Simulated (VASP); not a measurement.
# ZrCu (Pm-3m) in VASP: further runs

Runs on ZrCu. Level: r2SCAN. Tasks: relaxation of cell and atoms.

Program: VASP 6.6.1. These are calculated values, not measurements. Logs are shortened: lines on timing, memory, paths and dates and some standing lists are left out, and cuts for length are marked.

## 1. The cell of the first run

It takes space group Pm-3m (No. 221, cubic). The conventional cell has a = 3.253 Å, b = 3.253 Å, c = 3.253 Å, α = 90.00°, β = 90.00°, γ = 90.00°. Zr (site symmetry m-3m) has 8 Cu at 2.82 Å and 6 Zr at 3.25 Å within 3.7 Å. Within 3.7 Å of Cu (site symmetry m-3m) lie 8 Zr at 2.82 Å and 6 Cu at 3.25 Å.

## 2. Relaxation of cell and atoms, r2SCAN

Input file POSCAR:

```
ZrCu
1.0
    3.2526640000      0.0000000000      0.0000000000
    0.0000000000      3.2526640000      0.0000000000
    0.0000000000      0.0000000000      3.2526640000
Zr Cu
1 1
Direct
    0.5000000000      0.5000000000      0.5000000000
    0.0000000000      0.0000000000      0.0000000000
```

Input file INCAR.step1:

```
SYSTEM = ZrCu
PREC = Accurate ; ENCUT = 600
ISMEAR = -1 ; SIGMA = 0.1
LREAL = .False. ; LASPH = .True.
NELM = 100 ; GGA = PE
ALGO = Normal ; EDIFF = 1E-4
LWAVE = .True. ; LCHARG = .False.
```

Input file INCAR.step2:

```
SYSTEM = ZrCu
PREC = Accurate ; ENCUT = 600
EDIFF = 1E-6 ; ISMEAR = -1
SIGMA = 0.1 ; LREAL = .False.
LASPH = .True. ; NELM = 100
ALGO = Normal ; ISIF = 3
LWAVE = .False. ; LCHARG = .False.
METAGGA = R2SCAN ; LMIXTAU = .True.
IBRION = 2 ; NSW = 100
EDIFFG = -0.005 ; ISTART = 1
```

Input file KPOINTS:

```
Automatic mesh
0
Gamma
  10 10 10
  0 0 0
```

Potentials or basis: VASP PAW PBE potentials, release 64 (Zr_sv, Cu).

Run with:

```console
$ cat potpaw_PBE.64/Zr_sv/POTCAR potpaw_PBE.64/Cu/POTCAR > POTCAR
$ cp INCAR.step1 INCAR
$ mpirun -np 1 vasp_std > vasp.out
$ cp INCAR.step2 INCAR
$ mpirun -np 1 vasp_std > vasp.out
```

OUTCAR:

```text
SYSTEM = ZrCu
   PREC = Accurate
   ENCUT = 600
   EDIFF = 1E-6
   ISMEAR = -1
   LREAL = .False.
   LASPH = .True.
   NELM = 100
   ISIF = 3
   METAGGA = R2SCAN
   IBRION = 2
   NSW = 100
   EDIFFG = -0.005
   ISTART = 1

 ion  position               nearest neighbor table
   1  0.500  0.500  0.500-   2 2.82   2 2.82   2 2.82   2 2.82   2 2.82   2 2.82   2 2.82   2 2.82

   2  0.000  0.000  0.000-   1 2.82   1 2.82   1 2.82   1 2.82   1 2.82   1 2.82   1 2.82   1 2.82

  LATTYP: Found a simple cubic cell.
 ALAT       =     3.2526640000

  Lattice vectors:

 A1 = (   3.2526640000,   0.0000000000,   0.0000000000)
 A2 = (   0.0000000000,   3.2526640000,   0.0000000000)
 A3 = (   0.0000000000,   0.0000000000,   3.2526640000)

Analysis of symmetry for initial positions (statically):
=====================================================================
 Subroutine PRICEL returns:
 Original cell was already a primitive cell.

 Routine SETGRP: Setting up the symmetry group for a
 simple cubic supercell.

 Subroutine GETGRP returns: Found 48 space group operations
 (whereof 48 operations were pure point group operations)
 out of a pool of 48 trial point group operations.

The static configuration has the point symmetry O_h .

Analysis of symmetry for dynamics (positions and initial velocities):
=====================================================================
 Subroutine PRICEL returns:
 Original cell was already a primitive cell.

 Routine SETGRP: Setting up the symmetry group for a
 simple cubic supercell.

 Subroutine GETGRP returns: Found 48 space group operations
 (whereof 48 operations were pure point group operations)
 out of a pool of 48 trial point group operations.

The dynamic configuration has the point symmetry O_h .

 Subroutine INISYM returns: Found 48 space group operations
 (whereof 48 operations are pure point group operations),
 and found     1 'primitive' translations

----------------------------------------------------------------------------------------

                                     Primitive cell

  volume of cell :      34.4126

  direct lattice vectors                    reciprocal lattice vectors
     3.252664000  0.000000000  0.000000000     0.307440301  0.000000000  0.000000000
     0.000000000  3.252664000  0.000000000     0.000000000  0.307440301  0.000000000
     0.000000000  0.000000000  3.252664000     0.000000000  0.000000000  0.307440301

  length of vectors
     3.252664000  3.252664000  3.252664000     0.307440301  0.307440301  0.307440301

  position of ions in fractional coordinates (direct lattice)
     0.500000000  0.500000000  0.500000000
     0.000000000  0.000000000  0.000000000

  ion indices of the primitive-cell ions
   primitive index   ion index
                 1           1
                 2           2

----------------------------------------------------------------------------------------

 KPOINTS: Automatic mesh

Automatic generation of k-mesh.
 Grid dimensions read from file:
 generate k-points for:   10   10   10

 Generating k-lattice:

  Cartesian coordinates                     Fractional coordinates (reciprocal lattice)
     0.030744030  0.000000000  0.000000000     0.100000000  0.000000000  0.000000000
     0.000000000  0.030744030  0.000000000     0.000000000  0.100000000  0.000000000
     0.000000000  0.000000000  0.030744030     0.000000000  0.000000000  0.100000000

  Length of vectors
     0.030744030  0.030744030  0.030744030

  Shift w.r.t. Gamma in fractional coordinates (k-lattice)
     0.000000000  0.000000000  0.000000000

 Subroutine IBZKPT returns following result:
 ===========================================

 Found     56 irreducible k-points:

 Following reciprocal coordinates:
            Coordinates               Weight
  0.000000  0.000000  0.000000      1.000000
  0.100000  0.000000  0.000000      6.000000
  0.200000  0.000000  0.000000      6.000000
  0.300000  0.000000  0.000000      6.000000
  0.400000  0.000000  0.000000      6.000000
  0.500000  0.000000  0.000000      3.000000
[... 16 lines left out ...]
  0.200000  0.100000  0.100000     24.000000
  0.300000  0.100000  0.100000     24.000000
 [... further k-points ...]
   k-points           NKPTS =     56   k-points in BZ     NKDIM =     56   number of bands    NBANDS=     15
   number of dos      NEDOS =    301   number of ions     NIONS =      2
   total plane-waves  NPLWV =  21952
   dimension x,y,z NGX =    28 NGY =   28 NGZ =   28
   dimension x,y,z NGXF=    56 NGYF=   56 NGZF=   56
   ions per type =               1   1
   NGX,Y,Z   is equivalent  to a cutoff of  14.31, 14.31, 14.31 a.u.
   NGXF,Y,Z  is equivalent  to a cutoff of  28.62, 28.62, 28.62 a.u.
 SYSTEM =  ZrCu
   PREC   = accura    normal or accurate (medium, high low for compatibility)
   ISTART =      1    job   : 0-new  1-cont  2-samecut
   ICHARG =      0    charge: 1-file 2-atom 10-const
   ISPIN  =      1    spin polarized calculation?
   LNONCOLLINEAR =      F non collinear calculations
   LSORBIT =      F    spin-orbit coupling
   LASPH  =      T    aspherical Exc in radial PAW
   ENCUT  =  600.0 eV  44.10 Ry    6.64 a.u.   6.50  6.50  6.50*2*pi/ulx,y,z
   NELM   =    100;   NELMIN=  2; NELMDL=  0     # of ELM steps
   EDIFF  = 0.1E-05   stopping-criterion for ELM
   LREAL  =      F    real-space projection
   EDIFFG = -.5E-02   stopping-criterion for IOM
   NSW    =    100    number of steps for IOM
   IBRION =      2    ionic relax: 0-MD 1-quasi-New 2-CG
   NFREE  =      1    steps in history (QN), initial steepest desc. (CG)
   ISIF   =      3    stress and relaxation
   ISYM   =      2    0-nonsym 1-usesym 2-fastsym
   POTIM  = 0.5000    time-step for ionic-motion
   TEBEG  =    0.0;   TEEND  =   0.0 temperature during run
   PSTRESS=    0.0 pullay stress
   NELECT =      23.0000    total number of electrons
   NUPDOWN=      -1.0000    fix difference up-down
   EMIN   =  10.00;   EMAX   =-10.00  energy-range for DOS
   EFERMI =   0.00;   METHOD = LEGACY
   ISMEAR =    -1;   SIGMA  =   0.10  broadening in eV -4-tet -1-fermi 0-gaus
   EFERMI_NEDOS =   21; number of points for ismear=-14 and -15
   IALGO  =     38    algorithm
   IMIX   =      4    mixing-type and parameters
     AMIX     =   0.40;   BMIX     =  1.00
     AMIX_MAG =   1.60;   BMIX_MAG =  1.00
  volume/ion in A,a.u.               =      17.21       116.11
  Fermi-wavevector in a.u.,A,eV,Ry     =   1.431347  2.704853 27.874990  2.048754
  Thomas-Fermi vector in A             =   2.551093
   LORBIT       =      0    0 simple, 1 ext, 2 COOP (PROOUT), +10 PAW based schemes
   METAGGA = R2SCAN    functional components
   LHFCALC =     F    Hartree Fock is set to
   AEXX    =    0.0000 exact exchange contribution
   IVDW    =     0    specifies the selected vdW correction
   LEPSILON=     F    determine dielectric tensor
   LRPA    =     F    only Hartree local field effects (RPA)
 conjugate gradient relaxation of ions
 non-spin polarized calculation
  energy-cutoff  :      600.00
  volume of cell :       34.41
 maximum number of plane-waves:      1189
 NGX is ok and might be reduce to    28
   NGX = 13   NGY = 13   NGZ = 13

--------------------------------------- Ionic step        1  -------------------------------------------

 number of electron      23.0000015 magnetization

 Free energy of the ion-electron system (eV)
  ---------------------------------------------------
  ext. energy  EPLUGINS =         0.00000000
  ---------------------------------------------------
  free energy    TOTEN  =       -33.81127256 eV

  energy without entropy =      -33.73034252  energy(sigma->0) =      -33.77080754

------------------------ aborting loop because EDIFF is reached ----------------------------------------

  FORCE on cell =-STRESS in cart. coord.  units (eV):
  Direction    XX          YY          ZZ          XY          YZ          ZX
  --------------------------------------------------------------------------------------
  -------------------------------------------------------------------------------------
  Total        0.0947701      0.0947701      0.0947701     -0.0000000      0.0000000     -0.0000000
  in kB        4.4122933      4.4122933      4.4122933     -0.0000000      0.0000000     -0.0000000
  external PRESSURE =       4.4122933 kB  Pullay stress =       0.0000000 kB
[... 57 lines left out ...]
  energy  without entropy=      -33.7298302103  energy(sigma->0) =      -33.77059113

--------------------------------------- Ionic step        3  -------------------------------------------

 number of electron      23.0000014 magnetization

 Free energy of the ion-electron system (eV)
  ---------------------------------------------------
  ext. energy  EPLUGINS =         0.00000000
  ---------------------------------------------------
  free energy    TOTEN  =       -33.81147180 eV

  energy without entropy =      -33.73019800  energy(sigma->0) =      -33.77083490

 E-fermi :   8.6833     XC(G=0): -12.7015

 val. band max:        8.6738962907   @ k =   0.5000   0.2000   0.2000
 cond. band min:       8.7246671522   @ k =   0.4000   0.2000   0.2000
 fundamental gap:      0.0507708615
 Fermi energy:         8.6833455016

 k-point     1 :       0.0000    0.0000    0.0000
  band No.  band energies     occupation
      1     -41.9125      2.00000
      2     -19.0222      2.00000
      3     -19.0222      2.00000
      4     -19.0222      2.00000
      5       1.0659      2.00000
      6       4.3421      2.00000
      7       4.3421      2.00000
      8       5.5289      2.00000
      9       5.5289      2.00000
     10       5.5289      2.00000
     11       8.5856      1.45301
     12       8.5856      1.45301
     13      12.9063      0.00000
     14      12.9063      0.00000
     15      12.9063      0.00000
[... 397 lines left out ...]
 k-point    24 :       0.3000    0.1000    0.1000
  band No.  band energies     occupation
      1     -41.8761      2.00000
      2     -19.3415      2.00000
      3     -19.0393      2.00000
      4     -19.0349      2.00000
      5       2.9350      2.00000
      6       4.8290      2.00000
      7       4.9033      2.00000
      8       5.4243      2.00000
      9       5.4266      2.00000
     10       5.5787      2.00000
     11       8.1504      1.99035
     12       8.5269      1.65399
     13      10.3075      0.00000
     14      10.5037      0.00000
     15      12.3519      0.00000

 [... further k-points ...]

------------------------ aborting loop because EDIFF is reached ----------------------------------------

  FORCE on cell =-STRESS in cart. coord.  units (eV):
  Direction    XX          YY          ZZ          XY          YZ          ZX
  --------------------------------------------------------------------------------------
  -------------------------------------------------------------------------------------
  Total        0.0076908      0.0076908      0.0076908     -0.0000000      0.0000000     -0.0000000
  in kB        0.3566415      0.3566415      0.3566415     -0.0000000      0.0000000     -0.0000000
  external PRESSURE =       0.3566415 kB  Pullay stress =       0.0000000 kB
[... 17 lines left out ...]
  FREE ENERGIE OF THE ION-ELECTRON SYSTEM (eV)
  ---------------------------------------------------
  free  energy   TOTEN  =       -33.8114718024 eV

  energy  without entropy=      -33.7301979965  energy(sigma->0) =      -33.77083490

 reached required accuracy - stopping structural energy minimisation
```

Wall time 8.5 min (1 thread of Intel Xeon 8259CL, shared host); peak memory 0.2 GiB.

What came out:

```yaml
Free_energy: -33.8115 eV
Relaxed_volume: 17.28 Å³/atom
Relaxed_cell: a = 3.257 Å, b = 3.257 Å, c = 3.257 Å, α = 90.00°, β = 90.00°, γ = 90.00°
Space_group_after_relaxing_to_0.1_Å: Pm-3m (No. 221)
Energy_gained_by_relaxing: 0.1 meV/atom
Ionic_steps: 3
Pressure_after_relaxing: 0.0 GPa
Band_gap_on_the_k_mesh: zero (an odd number of electrons rules out a gap without spin polarisation)
```

Step by step:
```tsv
step	energy change (eV)	largest force (eV/Å)	pressure (GPa)	volume (Å³)
1	0.0000	0.0000	0.44	34.41
2	-0.0001	0.0000	-0.40	34.65
3	-0.0002	0.0000	0.04	34.55
```

Final structure:
```
CELL_PARAMETERS angstrom
3.25699 0.00000 0.00000
0.00000 3.25699 0.00000
0.00000 0.00000 3.25699
ATOMIC_POSITIONS crystal
Zr 0.50000 0.50000 0.50000
Cu 0.00000 0.00000 0.00000
```

Caveat: the PAW data sets were made with another functional, which shifts forces and pressure a little.

## 3. Relaxation of cell and atoms, r2SCAN, target pressure 10 GPa, at which the enthalpy is minimised

POSCAR is that of step 2.

Input file INCAR.step1:

```
SYSTEM = ZrCu
PREC     = Accurate       ! precision mode
ENCUT    = 600            ! plane-wave cutoff, eV
ISMEAR   = -1             ! smearing method
SIGMA    = 0.1            ! smearing width, eV
LREAL    = .False.        ! projectors in reciprocal space
LASPH    = .True.         ! aspherical terms in the spheres
NELM     = 100            ! most SCF steps
GGA      = PE             ! functional
ALGO     = Normal         ! electronic algorithm
EDIFF    = 1E-4           ! SCF threshold, eV
LWAVE    = .True.         ! write WAVECAR
LCHARG   = .False.        ! write CHGCAR
```

Input file INCAR.step2:

```
SYSTEM = ZrCu
PREC     = Accurate       ! precision mode
ENCUT    = 600            ! plane-wave cutoff, eV
EDIFF    = 1E-7           ! SCF threshold, eV
ISMEAR   = -1             ! smearing method
SIGMA    = 0.1            ! smearing width, eV
LREAL    = .False.        ! projectors in reciprocal space
LASPH    = .True.         ! aspherical terms in the spheres
NELM     = 100            ! most SCF steps
ALGO     = Normal         ! electronic algorithm
ISIF     = 3              ! what is computed and relaxed
LWAVE    = .False.        ! write WAVECAR
LCHARG   = .False.        ! write CHGCAR
METAGGA  = R2SCAN         ! meta-GGA
LMIXTAU  = .True.       
IBRION   = 2              ! ionic algorithm
NSW      = 100            ! ionic steps
EDIFFG   = -0.005         ! ionic threshold
PSTRESS  = 100.0        
ISTART   = 1
```

KPOINTS is that of step 2.

Potentials or basis: VASP PAW PBE potentials, release 64 (Zr_sv, Cu).

Run with:

```console
$ cat potpaw_PBE.64/Zr_sv/POTCAR potpaw_PBE.64/Cu/POTCAR > POTCAR
$ cp INCAR.step1 INCAR
$ mpirun -np 1 vasp_std > vasp.out
$ cp INCAR.step2 INCAR
$ mpirun -np 1 vasp_std > vasp.out
```

OUTCAR:

```text
SYSTEM = ZrCu
   PREC = Accurate
   ENCUT = 600
   EDIFF = 1E-7
   ISMEAR = -1
   LREAL = .False.
   LASPH = .True.
   NELM = 100
   ISIF = 3
   METAGGA = R2SCAN
   IBRION = 2
   NSW = 100
   EDIFFG = -0.005
   PSTRESS = 100.0
   ISTART = 1

 ion  position               nearest neighbor table
   1  0.500  0.500  0.500-   2 2.82   2 2.82   2 2.82   2 2.82   2 2.82   2 2.82   2 2.82   2 2.82

   2  0.000  0.000  0.000-   1 2.82   1 2.82   1 2.82   1 2.82   1 2.82   1 2.82   1 2.82   1 2.82

  LATTYP: Found a simple cubic cell.
 ALAT       =     3.2526640000

  Lattice vectors:

 A1 = (   3.2526640000,   0.0000000000,   0.0000000000)
 A2 = (   0.0000000000,   3.2526640000,   0.0000000000)
 A3 = (   0.0000000000,   0.0000000000,   3.2526640000)

Analysis of symmetry for initial positions (statically):
=====================================================================
 Subroutine PRICEL returns:
 Original cell was already a primitive cell.

 Routine SETGRP: Setting up the symmetry group for a
 simple cubic supercell.

 Subroutine GETGRP returns: Found 48 space group operations
 (whereof 48 operations were pure point group operations)
 out of a pool of 48 trial point group operations.

The static configuration has the point symmetry O_h .

Analysis of symmetry for dynamics (positions and initial velocities):
=====================================================================
 Subroutine PRICEL returns:
 Original cell was already a primitive cell.

 Routine SETGRP: Setting up the symmetry group for a
 simple cubic supercell.
[... 164 lines left out ...]
  external PRESSURE =     -95.2769260 kB  Pullay stress =     100.0000000 kB
[... 25 lines left out ...]
--------------------------------------- Ionic step        2  -------------------------------------------

 number of electron      23.0000010 magnetization

 E-fermi :  10.6294     XC(G=0): -13.5976

 val. band max:       10.6220643080   @ k =   0.2000   0.1000   0.0000
 cond. band min:      10.6385795647   @ k =   0.5000   0.2000   0.0000
 fundamental gap:      0.0165152567
 Fermi energy:        10.6293818315

 k-point     1 :       0.0000    0.0000    0.0000
  band No.  band energies     occupation
      1     -39.5732      2.00000
      2     -16.6120      2.00000
      3     -16.6120      2.00000
      4     -16.6120      2.00000
      5       2.4013      2.00000
      6       5.4291      2.00000
      7       5.4291      2.00000
      8       6.9889      2.00000
      9       6.9889      2.00000
     10       6.9889      2.00000
     11      10.4947      1.58714
     12      10.4947      1.58714
     13      15.6524      0.00000
     14      15.6524      0.00000
[... 490 lines left out ...]
--------------------------------------- Ionic step        4  -------------------------------------------

 number of electron      22.9999993 magnetization

 Free energy of the ion-electron system (eV)
  ---------------------------------------------------
  ext. energy  EPLUGINS =         0.00000000
  ---------------------------------------------------
  free energy    TOTEN  =       -33.74353750 eV

  energy without entropy =      -33.66841396  energy(sigma->0) =      -33.70597573

 E-fermi :   9.5177     XC(G=0): -13.0936

 val. band max:        9.4990786169   @ k =   0.2000   0.1000   0.1000
 cond. band min:       9.5229760742   @ k =   0.4000   0.2000   0.2000
 fundamental gap:      0.0238974573
 Fermi energy:         9.5176514131

 k-point     1 :       0.0000    0.0000    0.0000
  band No.  band energies     occupation
      1     -40.8927      2.00000
      2     -17.9776      2.00000
      3     -17.9776      2.00000
      4     -17.9776      2.00000
      5       1.6208      2.00000
      6       4.8152      2.00000
      7       4.8152      2.00000
      8       6.1560      2.00000
      9       6.1560      2.00000
     10       6.1560      2.00000
     11       9.4072      1.50237
     12       9.4072      1.50237
     13      14.0881      0.00000
     14      14.0881      0.00000
[... 448 lines left out ...]
  energy  without entropy=      -33.6684139568  energy(sigma->0) =      -33.70597573

  enthalpy is  TOTEN    =       -31.7317381909 eV   P V=        2.0117993112

 reached required accuracy - stopping structural energy minimisation
```

Wall time 16 min (1 thread of Intel Xeon 8259CL, shared host); peak memory 0.21 GiB.

Results:

- Free energy: -33.7435 eV
- Relaxed volume: 16.12 Å³/atom
- Relaxed cell: a = 3.182 Å, b = 3.182 Å, c = 3.182 Å, α = 90.00°, β = 90.00°, γ = 90.00°
- Space group after relaxing (to 0.1 Å): Pm-3m (No. 221)
- Energy change on relaxing (the run minimises the enthalpy): +33.9 meV/atom
- Ionic steps: 4
- Pressure after relaxing: 10.0 GPa
- Band gap on the k mesh: zero (an odd number of electrons rules out a gap without spin polarisation)

Step by step:
```
step  energy change (eV)  largest force (eV/Å)  pressure (GPa)  volume (Å³)
   1              0.0000                0.0000            0.47        34.41
   2              0.3630                0.0000           26.50        29.56
   3              0.0651                0.0000            9.76        32.28
   4              0.0677                0.0000            9.97        32.23
```

Final structure:
```yaml
crystal:
  lattice:
    - [3.18248, 0.00000, 0.00000]
    - [0.00000, 3.18248, 0.00000]
    - [0.00000, 0.00000, 3.18248]
  atoms:
    - { symbol: Zr, position: [0.50000, 0.50000, 0.50000] }
    - { symbol: Cu, position: [0.00000, 0.00000, 0.00000] }
```

Caveat: the cell is relaxed towards a set pressure, so the run minimises the enthalpy, not the energy; the PAW data sets were made with another functional, which shifts forces and pressure a little.

(Continued in part 2 of 2.)

The gap in the log of VASP goes by the Fermi energy; the results here count the filled bands.